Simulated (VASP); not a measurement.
# ZrCu (Pm-3m) in VASP: single point with PBEsol

Aim: the single point of ZrCu with PBEsol.

Everything below comes from runs of VASP 6.6.1. Logs are shortened: lines on timing, memory, paths and dates and some standing lists are left out, and cuts for length are marked.

### Step 1. The cell of the first run

The structure is cubic, space group Pm-3m (No. 221). The conventional cell has a = 3.253 Å, b = 3.253 Å, c = 3.253 Å, α = 90.00°, β = 90.00°, γ = 90.00°. Zr (site symmetry m-3m) has 8 Cu at 2.82 Å and 6 Zr at 3.25 Å within 3.7 Å. Cu (site symmetry m-3m) has 8 Zr at 2.82 Å and 6 Cu at 3.25 Å within 3.7 Å.

### Step 2. Single point, PBEsol

INCAR reads:

```
  PREC = Accurate
  ENCUT = 600
  EDIFF = 1E-6
  ISMEAR = -1
  SIGMA = 0.1
  LREAL = False
  LASPH = True
  NELM = 120
  ALGO = Normal
  ISIF = 2
  LWAVE = False
  LCHARG = True
  GGA = PS
  LELF = True
  LVHAR = True
  NBANDS = 18
  GGA_COMPAT = False
```

KPOINTS reads:

```
regular mesh
0
Gamma
  7 7 7
```

POSCAR reads:

```
ZrCu
1.0
    3.2526642500      0.0000000000      0.0000000000
    0.0000000000      3.2526642500      0.0000000000
    0.0000000000      0.0000000000      3.2526642500
Zr Cu
1 1
Direct
    0.5000000000      0.5000000000      0.5000000000
    0.0000000000      0.0000000000      0.0000000000
```

Potentials or basis: VASP PAW PBE potentials, release 64 (Zr_sv, Cu).

Command:

```bash
$ cat potpaw_PBE.64/Zr_sv/POTCAR potpaw_PBE.64/Cu/POTCAR > POTCAR
$ mpirun -np 1 vasp_std > vasp.out
```

OUTCAR:

```text
PREC = Accurate
   ENCUT = 600
   EDIFF = 1E-6
   ISMEAR = -1
   LREAL = False
   LASPH = True
   NELM = 120
   ISIF = 2
   GGA = PS

 ion  position               nearest neighbor table
   1  0.500  0.500  0.500-   2 2.82   2 2.82   2 2.82   2 2.82   2 2.82   2 2.82   2 2.82   2 2.82

   2  0.000  0.000  0.000-   1 2.82   1 2.82   1 2.82   1 2.82   1 2.82   1 2.82   1 2.82   1 2.82

  LATTYP: Found a simple cubic cell.
 ALAT       =     3.2526642500

  Lattice vectors:

 A1 = (   3.2526642500,   0.0000000000,   0.0000000000)
 A2 = (   0.0000000000,   3.2526642500,   0.0000000000)
 A3 = (   0.0000000000,   0.0000000000,   3.2526642500)

Analysis of symmetry for initial positions (statically):
=====================================================================
 Subroutine PRICEL returns:
 Original cell was already a primitive cell.

 Routine SETGRP: Setting up the symmetry group for a
 simple cubic supercell.

 Subroutine GETGRP returns: Found 48 space group operations
 (whereof 48 operations were pure point group operations)
 out of a pool of 48 trial point group operations.

The static configuration has the point symmetry O_h .

Analysis of symmetry for dynamics (positions and initial velocities):
=====================================================================
 Subroutine PRICEL returns:
 Original cell was already a primitive cell.

 Routine SETGRP: Setting up the symmetry group for a
 simple cubic supercell.

 Subroutine GETGRP returns: Found 48 space group operations
 (whereof 48 operations were pure point group operations)
 out of a pool of 48 trial point group operations.

The dynamic configuration has the point symmetry O_h .

 Subroutine INISYM returns: Found 48 space group operations
 (whereof 48 operations are pure point group operations),
 and found     1 'primitive' translations

----------------------------------------------------------------------------------------

                                     Primitive cell

  volume of cell :      34.4126

  direct lattice vectors                    reciprocal lattice vectors
     3.252664250  0.000000000  0.000000000     0.307440278  0.000000000  0.000000000
     0.000000000  3.252664250  0.000000000     0.000000000  0.307440278  0.000000000
     0.000000000  0.000000000  3.252664250     0.000000000  0.000000000  0.307440278

  length of vectors
     3.252664250  3.252664250  3.252664250     0.307440278  0.307440278  0.307440278

  position of ions in fractional coordinates (direct lattice)
     0.500000000  0.500000000  0.500000000
     0.000000000  0.000000000  0.000000000

  ion indices of the primitive-cell ions
   primitive index   ion index
                 1           1
                 2           2

----------------------------------------------------------------------------------------

 KPOINTS: regular mesh

Automatic generation of k-mesh.
 Grid dimensions read from file:
 generate k-points for:    7    7    7

 Generating k-lattice:

  Cartesian coordinates                     Fractional coordinates (reciprocal lattice)
     0.043920040  0.000000000  0.000000000     0.142857143  0.000000000  0.000000000
     0.000000000  0.043920040  0.000000000     0.000000000  0.142857143  0.000000000
     0.000000000  0.000000000  0.043920040     0.000000000  0.000000000  0.142857143

  Length of vectors
     0.043920040  0.043920040  0.043920040

  Shift w.r.t. Gamma in fractional coordinates (k-lattice)
     0.000000000  0.000000000  0.000000000

 Subroutine IBZKPT returns following result:
 ===========================================

 Found     20 irreducible k-points:

 Following reciprocal coordinates:
            Coordinates               Weight
  0.000000  0.000000  0.000000      1.000000
  0.142857  0.000000  0.000000      6.000000
  0.285714  0.000000  0.000000      6.000000
  0.428571  0.000000  0.000000      6.000000
  0.142857  0.142857  0.000000     12.000000
  0.285714  0.142857  0.000000     24.000000
[... 12 lines left out ...]
  0.428571  0.428571  0.285714     24.000000
  0.428571  0.428571  0.428571      8.000000
   k-points           NKPTS =     20   k-points in BZ     NKDIM =     20   number of bands    NBANDS=     18
   number of dos      NEDOS =    301   number of ions     NIONS =      2
   total plane-waves  NPLWV =  21952
   dimension x,y,z NGX =    28 NGY =   28 NGZ =   28
   dimension x,y,z NGXF=    56 NGYF=   56 NGZF=   56
   ions per type =               1   1
   NGX,Y,Z   is equivalent  to a cutoff of  14.31, 14.31, 14.31 a.u.
   NGXF,Y,Z  is equivalent  to a cutoff of  28.62, 28.62, 28.62 a.u.
 SYSTEM =  unknown system
   PREC   = accura    normal or accurate (medium, high low for compatibility)
   ISTART =      0    job   : 0-new  1-cont  2-samecut
   ICHARG =      2    charge: 1-file 2-atom 10-const
   ISPIN  =      1    spin polarized calculation?
   LNONCOLLINEAR =      F non collinear calculations
   LSORBIT =      F    spin-orbit coupling
   LASPH  =      T    aspherical Exc in radial PAW
   ENCUT  =  600.0 eV  44.10 Ry    6.64 a.u.   6.50  6.50  6.50*2*pi/ulx,y,z
   NELM   =    120;   NELMIN=  2; NELMDL= -5     # of ELM steps
   EDIFF  = 0.1E-05   stopping-criterion for ELM
   LREAL  =      F    real-space projection
   EDIFFG = 0.1E-04   stopping-criterion for IOM
   NSW    =      0    number of steps for IOM
   IBRION =     -1    ionic relax: 0-MD 1-quasi-New 2-CG
   NFREE  =      0    steps in history (QN), initial steepest desc. (CG)
   ISIF   =      2    stress and relaxation
   ISYM   =      2    0-nonsym 1-usesym 2-fastsym
   POTIM  = 0.5000    time-step for ionic-motion
   TEBEG  =    0.0;   TEEND  =   0.0 temperature during run
   PSTRESS=    0.0 pullay stress
   NELECT =      23.0000    total number of electrons
   NUPDOWN=      -1.0000    fix difference up-down
   EMIN   =  10.00;   EMAX   =-10.00  energy-range for DOS
   EFERMI =   0.00;   METHOD = LEGACY
   ISMEAR =    -1;   SIGMA  =   0.10  broadening in eV -4-tet -1-fermi 0-gaus
   EFERMI_NEDOS =   21; number of points for ismear=-14 and -15
   IALGO  =     38    algorithm
   IMIX   =      4    mixing-type and parameters
     AMIX     =   0.40;   BMIX     =  1.00
     AMIX_MAG =   1.60;   BMIX_MAG =  1.00
  volume/ion in A,a.u.               =      17.21       116.11
  Fermi-wavevector in a.u.,A,eV,Ry     =   1.431347  2.704853 27.874986  2.048754
  Thomas-Fermi vector in A             =   2.551093
   LORBIT       =      0    0 simple, 1 ext, 2 COOP (PROOUT), +10 PAW based schemes
   GGA     = PS    functional components
   LHFCALC =     F    Hartree Fock is set to
   AEXX    =    0.0000 exact exchange contribution
   IVDW    =     0    specifies the selected vdW correction
   LEPSILON=     F    determine dielectric tensor
   LRPA    =     F    only Hartree local field effects (RPA)
 non-spin polarized calculation
  energy-cutoff  :      600.00
  volume of cell :       34.41
 maximum number of plane-waves:      1189
 NGX is ok and might be reduce to    28
   NGX = 13   NGY = 13   NGZ = 13

 number of electron      23.0000015 magnetization

 Free energy of the ion-electron system (eV)
  ---------------------------------------------------
  ext. energy  EPLUGINS =         0.00000000
  ---------------------------------------------------
  free energy    TOTEN  =       -13.63072346 eV

  energy without entropy =      -13.53989400  energy(sigma->0) =      -13.58530873

 E-fermi :   8.5774     XC(G=0): -11.8986

 val. band max:        8.5529059573   @ k =   0.1429   0.0000   0.0000
 cond. band min:       8.6038678512   @ k =   0.1429   0.1429   0.1429
 fundamental gap:      0.0509618940
 Fermi energy:         8.5773941558

 k-point     1 :       0.0000    0.0000    0.0000
  band No.  band energies     occupation
      1     -40.1272      2.00000
      2     -17.9658      2.00000
      3     -17.9658      2.00000
      4     -17.9658      2.00000
      5       1.3733      2.00000
      6       4.4610      2.00000
[... 10 lines left out ...]
     17      15.4974      0.00000
     18      15.4974      0.00000

 k-point     2 :       0.1429    0.0000    0.0000
  band No.  band energies     occupation
      1     -40.1195      2.00000
      2     -18.0607      2.00000
      3     -17.9580      2.00000
      4     -17.9580      2.00000
      5       1.7482      2.00000
      6       4.5700      2.00000
[... 10 lines left out ...]
     17      16.7134      0.00000
     18      16.7134      0.00000

 k-point     3 :       0.2857    0.0000    0.0000
  band No.  band energies     occupation
      1     -40.1019      2.00000
      2     -18.2685      2.00000
      3     -17.9407      2.00000
      4     -17.9407      2.00000
      5       2.7725      2.00000
      6       4.8425      2.00000
[... 10 lines left out ...]
     17      18.8528      0.00000
     18      18.8528      0.00000

 k-point     4 :       0.4286    0.0000    0.0000
  band No.  band energies     occupation
      1     -40.0878      2.00000
      2     -18.4299      2.00000
      3     -17.9267      2.00000
      4     -17.9267      2.00000
      5       4.1433      2.00000
      6       5.0254      2.00000
[... 10 lines left out ...]
     17      18.9370      0.00000
     18      21.1658      0.00000

 k-point     5 :       0.1429    0.1429    0.0000
  band No.  band energies     occupation
      1     -40.1118      2.00000
      2     -18.0578      2.00000
      3     -18.0456      2.00000
      4     -17.9502      2.00000
      5       2.1017      2.00000
      6       4.6675      2.00000
[... 10 lines left out ...]
     17      15.9449      0.00000
     18      17.6107      0.00000

 k-point     6 :       0.2857    0.1429    0.0000
  band No.  band energies     occupation
      1     -40.0944      2.00000
      2     -18.2570      2.00000
      3     -18.0311      2.00000
      4     -17.9325      2.00000
      5       3.0463      2.00000
      6       4.8596      2.00000
[... 10 lines left out ...]
     17      17.3727      0.00000
     18      19.4090      0.00000

 k-point     7 :       0.4286    0.1429    0.0000
  band No.  band energies     occupation
      1     -40.0804      2.00000
      2     -18.4161      2.00000
      3     -18.0149      2.00000
      4     -17.9183      2.00000
      5       4.2135      2.00000
      6       4.9347      2.00000
[... 10 lines left out ...]
     17      18.7138      0.00000
     18      19.6467      0.00000

 k-point     8 :       0.2857    0.2857    0.0000
  band No.  band energies     occupation
      1     -40.0774      2.00000
      2     -18.2392      2.00000
      3     -18.2210      2.00000
      4     -17.9141      2.00000
      5       3.6567      2.00000
      6       4.8161      2.00000
[... 10 lines left out ...]
     17      16.5460      0.00000
     18      19.8790      0.00000
[... 145 lines left out ...]
     17      16.8972      0.00000
     18      18.8925      0.00000

 k-point    16 :       0.4286    0.4286    0.1429
  band No.  band energies     occupation
      1     -40.0429      2.00000
      2     -18.3503      2.00000
      3     -18.3472      2.00000
      4     -17.9699      2.00000
      5       4.1387      2.00000
      6       4.7077      2.00000
[... 10 lines left out ...]
     17      15.9308      0.00000
     18      17.7434      0.00000

 k-point    17 :       0.2857    0.2857    0.2857
  band No.  band energies     occupation
      1     -40.0532      2.00000
      2     -18.2071      2.00000
      3     -18.1899      2.00000
      4     -18.1899      2.00000
      5       4.6298      2.00000
      6       5.0917      2.00000
[... 10 lines left out ...]
     17      17.2416      0.00000
     18      17.2416      0.00000

 k-point    18 :       0.4286    0.2857    0.2857
  band No.  band energies     occupation
      1     -40.0397      2.00000
      2     -18.3464      2.00000
      3     -18.1802      2.00000
      4     -18.1725      2.00000
      5       4.7830      2.00000
      6       4.9663      2.00000
[... 10 lines left out ...]
     17      15.4472      0.00000
     18      19.0131      0.00000

 k-point    19 :       0.4286    0.4286    0.2857
  band No.  band energies     occupation
      1     -40.0263      2.00000
      2     -18.3259      2.00000
      3     -18.3237      2.00000
      4     -18.1584      2.00000
      5       4.8018      2.00000
      6       4.9976      2.00000
[... 10 lines left out ...]
     17      15.3099      0.00000
     18      17.8420      0.00000

 k-point    20 :       0.4286    0.4286    0.4286
  band No.  band energies     occupation
      1     -40.0130      2.00000
      2     -18.3069      2.00000
      3     -18.3046      2.00000
      4     -18.3046      2.00000
      5       5.0960      2.00000
      6       5.2167      2.00000
[... 10 lines left out ...]
     17      16.5108      0.00000
     18      16.5108      0.00000

------------------------ aborting loop because EDIFF is reached ----------------------------------------

  FORCE on cell =-STRESS in cart. coord.  units (eV):
  Direction    XX          YY          ZZ          XY          YZ          ZX
  --------------------------------------------------------------------------------------
  -------------------------------------------------------------------------------------
  Total       -0.5422216     -0.5422216     -0.5422216      0.0000000      0.0000000     -0.0000000
  in kB      -25.2446688    -25.2446688    -25.2446688      0.0000000      0.0000000     -0.0000000
  external PRESSURE =     -25.2446688 kB  Pullay stress =       0.0000000 kB

 VOLUME and BASIS-vectors are now :
 -----------------------------------------------------------------------------
  energy-cutoff  :      600.00
  volume of cell :       34.41
      direct lattice vectors                 reciprocal lattice vectors
     3.252664250  0.000000000  0.000000000     0.307440278  0.000000000  0.000000000
     0.000000000  3.252664250  0.000000000     0.000000000  0.307440278  0.000000000
     0.000000000  0.000000000  3.252664250     0.000000000  0.000000000  0.307440278

 POSITION                                       TOTAL-FORCE (eV/Angst)
 -----------------------------------------------------------------------------------
      1.62633      1.62633      1.62633         0.000000      0.000000      0.000000
      0.00000      0.00000      0.00000         0.000000      0.000000      0.000000
 -----------------------------------------------------------------------------------
    total drift:                               -0.000000      0.000000      0.000000

  FREE ENERGIE OF THE ION-ELECTRON SYSTEM (eV)
  ---------------------------------------------------
  free  energy   TOTEN  =       -13.6307234588 eV

  energy  without entropy=      -13.5398939953  energy(sigma->0) =      -13.58530873
```

Wall time 17 s (1 thread of Intel Xeon 8481C, shared host); peak memory 0.16 GiB.

Results:

- Free energy: -13.6307 eV
- Pressure: -2.5 GPa
- Band gap on the k mesh: zero (an odd number of electrons rules out a gap without spin polarisation)

Caveat: the PAW data sets were made with another functional, which shifts forces and pressure a little.

The gap in the log of VASP goes by the Fermi energy; the results here count the filled bands.